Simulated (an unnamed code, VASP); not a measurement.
# Cross-check of Si between VASP and the unnamed code

Wanted: the spread between two codes on one cell, functional and k mesh. The start cell is built, not measured: As first built, before any earlier steps moved the atoms: it takes the SiGe structure with some of its atoms replaced by other elements, volume scaled by an estimate. The cell comes out of the VASP series on this material, whose earlier steps may have relaxed, scaled or displaced it; both programs get it as it stands.

Method: plane waves, with VASP 6.6.1 beside it; band structure at r2SCAN and single point at r2SCAN, in the unnamed code.

### Step 1. The structure

The structure is cubic, space group Fd-3m (No. 227). The conventional cell has a = 5.440 Å, b = 5.440 Å, c = 5.440 Å, α = 90.00°, β = 90.00°, γ = 90.00°. Nearest to Si lie 4 Si at 2.36 Å. As first built, before any earlier steps moved the atoms: sites of the SiGe structure (space group 216) filled with other elements, volume scaled by an estimate.

### Step 2. The unnamed code: band structure, r2SCAN

The unnamed code runs on its default PAW (the set named soft_2) files.

The same path points are solved in both programs, so levels can be compared one by one.

The input, input.yaml:

```yaml
crystal:
  lattice:
    - [0.0, 2.7200099955, 2.7200099955]
    - [2.7200099955, 0.0, 2.7200099955]
    - [2.7200099955, 2.7200099955, 0.0]
  atoms:
    - { symbol: Si, position: [0.5, 0.5, 0.5] }
    - { symbol: Si, position: [0.75, 0.75, 0.75] }
hamiltonian:
  xc: r2scan
  pseudopotentials: { kind: paw }
kpoints:
  mp_grid: { grid: [7, 7, 7] }
  band_path:
    path:
      - [0.0, 0.0, 0.0]
      - [0.16667, 0.0, 0.16667]
      - [0.33333, 0.0, 0.33333]
      - [0.43333, 0.0, 0.43333]
      - [0.5, 0.0, 0.5]
      - [0.5, 0.08333, 0.58333]
      - [0.5, 0.18333, 0.68333]
      - [0.5, 0.25, 0.75]
      - [0.45, 0.3, 0.75]
      - [0.40833, 0.34167, 0.75]
      - [0.35, 0.35, 0.7]
      - [0.225, 0.225, 0.45]
      - [0.075, 0.075, 0.15]
      - [0.03333, 0.03333, 0.03333]
      - [0.23333, 0.23333, 0.23333]
      - [0.4, 0.4, 0.4]
      - [0.51667, 0.46667, 0.51667]
      - [0.55833, 0.38333, 0.55833]
      - [0.60833, 0.28333, 0.60833]
      - [0.60833, 0.25, 0.64167]
      - [0.55833, 0.25, 0.69167]
      - [0.51667, 0.25, 0.73333]
      - [0.5, 0.3, 0.7]
      - [0.5, 0.38333, 0.61667]
      - [0.5, 0.48333, 0.51667]
      - [0.475, 0.475, 0.55]
      - [0.425, 0.425, 0.65]
      - [0.38333, 0.38333, 0.73333]
      - [0.59167, 0.18333, 0.59167]
      - [0.55, 0.1, 0.55]
      - [0.5, 0.0, 0.5]
    npoints: 1
scf:
  occupations: { method: fermi_dirac, width: 0.05 }
  n_extra_bands: 7
output:
  forces: true
  stress: true
  eigenvalues: true
```

Run with:

```bash
> dft run input.yaml --threads 2 --pin off --max-ram 4608MiB --backend cpu --events-out ev --progress --plain --runs-dir out
```

Numbers of over 12 decimals in the logs are rounded to 6 here.

The log of the run:

```text
scf.n_extra_bands = 7 over 4 filled bands (N_el = 8.0): the run solves 11 bands
Engine: dft, aarch64-unknown-linux-gnu
Pseudopotentials: kind: paw
Pseudopotential: Si, paw, valence charge 4, recommended cutoff 500 eV (meta_gga), Si.paw
Functional definition: r2SCAN
  parameter k0 = 0.174
  parameter k1 = 0.065
  parameter a1 = 4.9479
  exchange = r2scan_x(k0 = k0, k1 = k1, a1 = a1)
  correlation = r2scan_c
Crystal: 2 atoms, lattice volume = 40.248 Å³
Basis set: ecut = 500 eV, 965 PW (Γ), exchange–correlation on 120×120×120 points (64 copies of the dense FFT grid, shifted against one another)
Bands: 11, of which v1, the nominal top of the filled ones, is band 4 counted from 1 (3 counted from 0)
Symmetry: 48 space group operations
Space group: Fd-3m (ITA 227), of the structure as read, at distance tolerance 3.4e-5 Å
k-points: 20 of 343
Non-local potential: Si, projectors of the file, l = 0: 2, l = 1: 2, l = 2: 2
PAW form: soft (Blöchl's): semilocal exchange-correlation on the pseudo side does not see the compensation charge
PAW frozen core: Si, regenerated for the run's functional (the file was generated under x = pbe(κ = 0.804, μ = 0.219515), c = pbe(β = 0.066725))
PAW one-centre angular grid: Si, 302 points (default); XC on 160 Gauss nodes
Initial density: superposition of atomic densities (neutral atoms: chi_scale 0, normalization atom), corrected by the library's trained network
Initial wavefunctions: pseudopotential atomic-orbital guess
Functional: x = r2scan, c = r2scan; τ floored in thin density (d = 2e-4 eV/Å³)
SCF iter   1: F=—  HF=-1278.109577 eV  |F-HF|=—  |Δ(HF+E_count)|=         —  Δρ=3.17e-3  dr2=3.01e-3  dr2_τ=1.23e-2  ethr=1.77e-3  ⟨swp⟩=5.8  Hψ=1750  notcnv=0  defer=4
preconditioner: auto → none  [insulator: Δε(μ)=0.735 eV  Ē_g=12.580 eV  σ=0.050 eV  W_gap=1.00  n_scr=8 (ndim 8)  ℏωp=16.6 eV  f_vac=0.000  D(μ)=0.00/eV (n_scr^D=0)  ε∞_Penn≈2.7]
SCF iter   2: F=—  HF=-1278.125041 eV  |F-HF|=—  |Δ(HF+E_count)|=   1.55e-2  Δρ=1.88e-3  dr2=9.43e-4  dr2_τ=5.12e-6  ethr=3.76e-5  ⟨swp⟩=2.0  Hψ=563  notcnv=0  defer=37
SCF iter   3: F=—  HF=-1278.125013 eV  |F-HF|=—  |Δ(HF+E_count)|=   2.88e-5  Δρ=2.46e-4  dr2=1.37e-5  dr2_τ=6.26e-7  ethr=1.18e-5  ⟨swp⟩=1.1  Hψ=186  notcnv=0  defer=37
SCF iter   4: F=—  HF=-1278.125023 eV  |F-HF|=—  |Δ(HF+E_count)|=   9.98e-6  Δρ=5.33e-5  dr2=4.70e-7  dr2_τ=6.92e-9  ethr=1.72e-7  ⟨swp⟩=2.1  Hψ=260  notcnv=0  defer=37
iter 5 did not close the SCF: its close was put off for the readings that it lacked (scf_convergence_deferred on its scf_iter line)
SCF iter   5: F=-1278.125023 eV  HF=-1278.125023 eV  |F-HF|=9.42e-9  |Δ(HF+E_count)|=   8.15e-7  Δρ=7.98e-6  dr2=1.29e-8  dr2_τ=7.34e-11  ethr=5.88e-9  ⟨swp⟩=2.0  Hψ=263  notcnv=0  defer=37
SCF iter   6: F=-1278.125023 eV  HF=-1278.125023 eV  |F-HF|=1.33e-10  |Δ(HF+E_count)|=   1.07e-8  Δρ=5.64e-7  dr2=7.79e-11  dr2_τ=1.90e-12  ethr=1.61e-10  ⟨swp⟩=7.0  Hψ=1152  notcnv=0
SCF 1 converged in 6 iterations: F = -1278.125023 eV  dr2 = 7.79e-11
  greatest PAW one-centre occupation: 0.643 electrons in one spin orbital (limit 2), on the Si atom at site 1 (counted from 0), in its partial waves of l = 0
NSCF: frozen V_eff on 31 k-points
SCF converged after 6 iterations
Free energy (F): -1278.125023 eV
Harris-Foulkes:  -1278.125023 eV  (|F-HF|=1.33e-10)
Internal energy: -1278.125013 eV  (E = F + TS)
E sigma→0 (E₀):  -1278.125018 eV
Entropy (-TS):   -0.000010 eV (-0.005 meV/atom)
Fermi energy:    6.469522 eV
--- Per-component energies (eV) ---
  E_band       = 6.583939
  E_kinetic    = 80.920991
  E_local      = -53.677199  (includes V_loc(G=0)·N_el)
  E_nonlocal   = 50.020435
  E_hartree    = 14.982700
  E_xc         = -103.049147
  E_vxc        = -99.536871  (∫ρ·V_xc dr)
  E_paw        = -1039.029651  (= ΣΔE_a)
  E_vpaw       = -5.001480  (= ΣTr[D̂ρ^β])
  E_aug_tail   = 0.000008  (compensation charges beyond the density's cutoff)
  E_vtau       = 3.892684  (kinetic-family band-sum trace: ∫τ·v_τ [+ j·A + Jᵃ·Aᵃ] dr)
  E_ewald      = -228.140285
  E_core_change = -0.152866  (= ΣΔE_core)
  E_smearing   = -0.000010  (= −TS)
  E_closure    = 0.000000  (closes the sum)
  Σ components = -1278.125023   (vs F -1278.125023, Δ=0.00e0)
--- Forces (eV/Å), atoms counted from 1 ---
  atom   1  Si    -0.00000000     0.00000000     0.00000000
  atom   2  Si    -0.00000000     0.00000000     0.00000000
  max |Σ_I F_I| component: 6.48e-17 eV/Å
--- Stress (GPa, compression-positive) ---
        0.249199      -0.000000       0.000000
       -0.000000       0.249199       0.000000
        0.000000       0.000000       0.249199
  P = ⅓ Tr σ = 0.2492 GPa (2.492 kbar)
--- Band table (eV; the first three rows and the last of 20) ---
  k-point 0: bands = [-6.3963, 6.1033, 6.1033, 6.1033, 8.8429, 8.8429, 8.8429, 10.0193, ... 3 higher]
  k-point 1: bands = [-6.1173, 4.1188, 5.7260, 5.7260, 8.8263, 9.3944, 9.3944, 11.6518, ... 3 higher]
  k-point 2: bands = [-5.3136, 1.3801, 5.1788, 5.1788, 8.3198, 9.8755, 9.8755, 13.9848, ... 3 higher]
  k-point 19: bands = [-2.4739, -1.3420, 1.6904, 2.8704, 9.1077, 11.2890, 12.1739, 12.3141, ... 3 higher]
```

Elapsed: 1.7 s, on 2 threads of Arm Neoverse V2, shared host; peak memory 0.37 GiB; 2.8 s of CPU time.

### Step 3. VASP: band structure, r2SCAN

The same cell, functional, mesh and smearing now go to VASP, with its own data sets and cutoff.

Lines of VASP's logs that name or quote its potential files are left out.

The input, INCAR:

```
SYSTEM = Si
PREC = Accurate
ENCUT = 400
EDIFF = 1E-06
NELM = 100
ISMEAR = -1
SIGMA = 0.05
LREAL = .FALSE.
ALGO = Normal
METAGGA = R2SCAN
LASPH = .TRUE.
LORBIT = 11
LWAVE = .FALSE.
LCHARG = .FALSE.
```

The input, POSCAR:

```
Si
1.0
    0.0000000000      2.7200099955      2.7200099955
    2.7200099955      0.0000000000      2.7200099955
    2.7200099955      2.7200099955      0.0000000000
Si
2
Direct
    0.5000000000      0.5000000000      0.5000000000
    0.7500000000      0.7500000000      0.7500000000
```

The input, KPOINTS:

```
Automatic mesh
0
Gamma
7 7 7
0 0 0
```

The input, KPOINTS_OPT:

```
Line mode
16
Line-mode
Reciprocal
  0.00000000   0.00000000   0.00000000 GAMMA
  0.50000000   0.00000000   0.50000000 X

  0.50000000   0.00000000   0.50000000 X
  0.50000000   0.25000000   0.75000000 W

  0.50000000   0.25000000   0.75000000 W
  0.37500000   0.37500000   0.75000000 K

  0.37500000   0.37500000   0.75000000 K
  0.00000000   0.00000000   0.00000000 GAMMA

  0.00000000   0.00000000   0.00000000 GAMMA
  0.50000000   0.50000000   0.50000000 L

  0.50000000   0.50000000   0.50000000 L
  0.62500000   0.25000000   0.62500000 U

  0.62500000   0.25000000   0.62500000 U
  0.50000000   0.25000000   0.75000000 W

  0.50000000   0.25000000   0.75000000 W
  0.50000000   0.50000000   0.50000000 L

  0.50000000   0.50000000   0.50000000 L
  0.37500000   0.37500000   0.75000000 K

  0.62500000   0.25000000   0.62500000 U
  0.50000000   0.00000000   0.50000000 X
```

PAW data sets: Si (PBE family, release 64).

Run with:

```bash
> mpirun -np 1 vasp_std
```

The log of the run:

```text
[banner, memory and clock lines left out]
running    1 mpi-ranks, on    1 nodes
 distrk:  each k-point on    1 cores,    1 groups
 distr:  one band on    1 cores,    1 groups

 POSCAR found type information on POSCAR Si
 POSCAR found :  1 types and       2 ions
|                                                                             |
|               ----> ADVICE to this user running VASP <----                  |
|                                                                             |
|     You enforced a specific xc type in the INCAR file but a different       |
|     [... a line on the potential file left out ...]
|     I HOPE YOU KNOW WHAT YOU ARE DOING!                                     |
|                                                                             |

 LDA part: xc-table for (None), standard interpolation
 POSCAR, INCAR and KPOINTS ok, starting setup
 FFT: planning ... GRIDC
 FFT: planning ... GRID_SOFT
 FFT: planning ... GRID
 WAVECAR not read
 entering main loop
       N       E                     dE             d eps       ncg     rms          rms(c)
DAV:   1    -0.259051732744E+01   -0.25905E+01   -0.30446E+03   320   0.677E+02
DAV:   2    -0.185248839585E+02   -0.15934E+02   -0.15624E+02   520   0.777E+01
DAV:   3    -0.187093107035E+02   -0.18443E+00   -0.18443E+00   392   0.108E+01
DAV:   4    -0.187100816275E+02   -0.77092E-03   -0.77092E-03   528   0.762E-01
DAV:   5    -0.187100819278E+02   -0.30028E-06   -0.30031E-06   424   0.133E-02    0.600E+00
DAV:   6    -0.175461189439E+02    0.11640E+01   -0.14217E-01   392   0.281E+00    0.414E+00
DAV:   7    -0.175439024259E+02    0.22165E-02   -0.15992E-01   392   0.254E+00    0.319E-01
DAV:   8    -0.175428706792E+02    0.10317E-02   -0.49816E-03   392   0.501E-01    0.380E-01
DAV:   9    -0.175429918335E+02   -0.12115E-03   -0.32243E-04   464   0.186E-01    0.631E-02
DAV:  10    -0.175430081524E+02   -0.16319E-04   -0.54061E-06   432   0.231E-02    0.688E-03
DAV:  11    -0.175430128966E+02   -0.47443E-05   -0.96461E-07   368   0.871E-03    0.276E-03
DAV:  12    -0.175430128797E+02    0.16960E-07   -0.43733E-08   232   0.170E-03
   1 F= -.17543013E+02 E0= -.17543008E+02  d E =-.880051E-05
 Start KPOINTS_OPT (optional k-point list driver)
k-point batch [1-20\160]
       N       E                     dE             ncg
DAV:   1     0.543069461537E+03   -0.27675E+04      320
DAV:   2     0.154455396890E+03   -0.38861E+03      504
DAV:   3     0.149091422229E+03   -0.53640E+01      472
DAV:   4     0.149070488819E+03   -0.20933E-01      552
DAV:   5     0.149070455760E+03   -0.33059E-04      480
DAV:   6     0.149070455714E+03   -0.46179E-07      512
[...]
k-point batch [141-160\160]
       N       E                     dE             ncg
DAV:   1     0.335278205868E+03   -0.52138E+04      320
DAV:   2     0.276815196716E+01   -0.33251E+03      432
DAV:   3    -0.144917975546E+01   -0.42173E+01      512
DAV:   4    -0.145698507992E+01   -0.78053E-02      560
DAV:   5    -0.145698639237E+01   -0.13124E-05      520
DAV:   6    -0.145698639420E+01   -0.18269E-08      568
```

Hardware: 1 MPI rank of AMD EPYC 7R43 (Zen 3), shared host.

From OUTCAR (step 3):

```text
ion  position               nearest neighbor table
   1  0.500  0.500  0.500-   2 2.36   2 2.36   2 2.36   2 2.36
   2  0.750  0.750  0.750-   1 2.36   1 2.36   1 2.36   1 2.36

  LATTYP: Found a face centered cubic cell.
 ALAT       =     5.4400199910

 Subroutine GETGRP returns: Found 48 space group operations
 (whereof 24 operations were pure point group operations)

The static configuration has the point symmetry T_d .
 The point group associated with its full space group is O_h .

 Found     20 irreducible k-points:

   k-points           NKPTS =     20   k-points in BZ     NKDIM =     20   number of bands    NBANDS=      8

   dimension x,y,z NGX =    28 NGY =   28 NGZ =   28
   dimension x,y,z NGXF=    56 NGYF=   56 NGZF=   56

   ENCUT  =  400.0 eV  29.40 Ry    5.42 a.u.   6.27  6.27  6.27*2*pi/ulx,y,z

   NELECT =       8.0000    total number of electrons

 k-points in reciprocal lattice and weights: Automatic mesh
   0.00000000  0.00000000  0.00000000       0.003
   0.14285714  0.00000000  0.00000000       0.023
   0.28571429  0.00000000  0.00000000       0.023
   0.42857143  0.00000000  0.00000000       0.023
   0.14285714  0.14285714  0.00000000       0.017
   0.28571429  0.14285714  0.00000000       0.070
   0.42857143  0.14285714  0.00000000       0.070
  -0.42857143  0.14285714  0.00000000       0.070
  -0.28571429  0.14285714  0.00000000       0.070
[...]
-0.42857143  0.42857143  0.14285714       0.070
  -0.28571429  0.42857143  0.14285714       0.070

 average (electrostatic) potential at core
       1 -86.2280       2 -86.2280

 E-fermi :   6.0622

 k-point     1 :       0.0000    0.0000    0.0000
  band No.  band energies     occupation
      1      -6.8015      2.00000
      2       5.6884      1.99887
      3       5.6884      1.99887
      4       5.6884      1.99887
      5       8.4440      0.00000
      6       8.4440      0.00000
      7       8.4440      0.00000
      8       9.6144      0.00000

 k-point     2 :       0.1429    0.0000    0.0000
  band No.  band energies     occupation
      1      -6.5226      2.00000
      2       3.7086      2.00000
      3       5.3126      2.00000
      4       5.3126      2.00000
      5       8.4252      0.00000
      6       8.9945      0.00000
      7       8.9945      0.00000
      8      11.2440      0.00000

 k-point     3 :       0.2857    0.0000    0.0000
  band No.  band energies     occupation
      1      -5.7191      2.00000
      2       0.9720      2.00000
      3       4.7663      2.00000
      4       4.7663      2.00000
      5       7.9182      0.00000
      6       9.4767      0.00000
      7       9.4767      0.00000
      8      13.5981      0.00000

  Total        0.0016718      0.0016718      0.0016718      0.0000000      0.0000000      0.0000000
  in kB        0.0665524      0.0665524      0.0665524      0.0000000      0.0000000      0.0000000
  external PRESSURE =       0.0665524 kB  Pullay stress =       0.0000000 kB

  energy-cutoff  :      400.00
  volume of cell :       40.25
      direct lattice vectors                 reciprocal lattice vectors
     0.000000000  2.720009995  2.720009995    -0.183822854  0.183822854  0.183822854
     2.720009995  0.000000000  2.720009995     0.183822854 -0.183822854  0.183822854
     2.720009995  2.720009995  0.000000000     0.183822854  0.183822854 -0.183822854

 POSITION                                       TOTAL-FORCE (eV/Angst)
 -----------------------------------------------------------------------------------
      2.72001      2.72001      2.72001         0.000000     -0.000000      0.000000
      4.08001      4.08001      4.08001        -0.000000      0.000000     -0.000000
 -----------------------------------------------------------------------------------
    total drift:                                0.000000      0.000000     -0.000000

  FREE ENERGIE OF THE ION-ELECTRON SYSTEM (eV)
  ---------------------------------------------------
  free  energy   TOTEN  =       -17.5430128797 eV

  energy  without entropy=      -17.5430040792  energy(sigma->0) =      -17.54300848

 total charge
# of ion       s       p       d       tot
------------------------------------------
    1        0.744   0.963   0.000   1.707
    2        0.744   0.963   0.000   1.707
--------------------------------------------------
tot          1.488   1.925   0.000   3.414

[... 3 further parts left out ...]
```

The run ends at a pressure of 0.01 GPa.

[end of part 1 of 2]

[Lines on the potential files, build, host, timing and source positions are cut from VASP's logs without a mark.]

[Logs are printed without paths, hosts, clocks, repeated set-up lines and the standing remarks that a program may print on its own settings, such as how far it seeks lower states.]

[Hosts, paths, dates, database ids (printed as entryN), source tags and the programs' standing remarks are cut or masked in the printed files.]
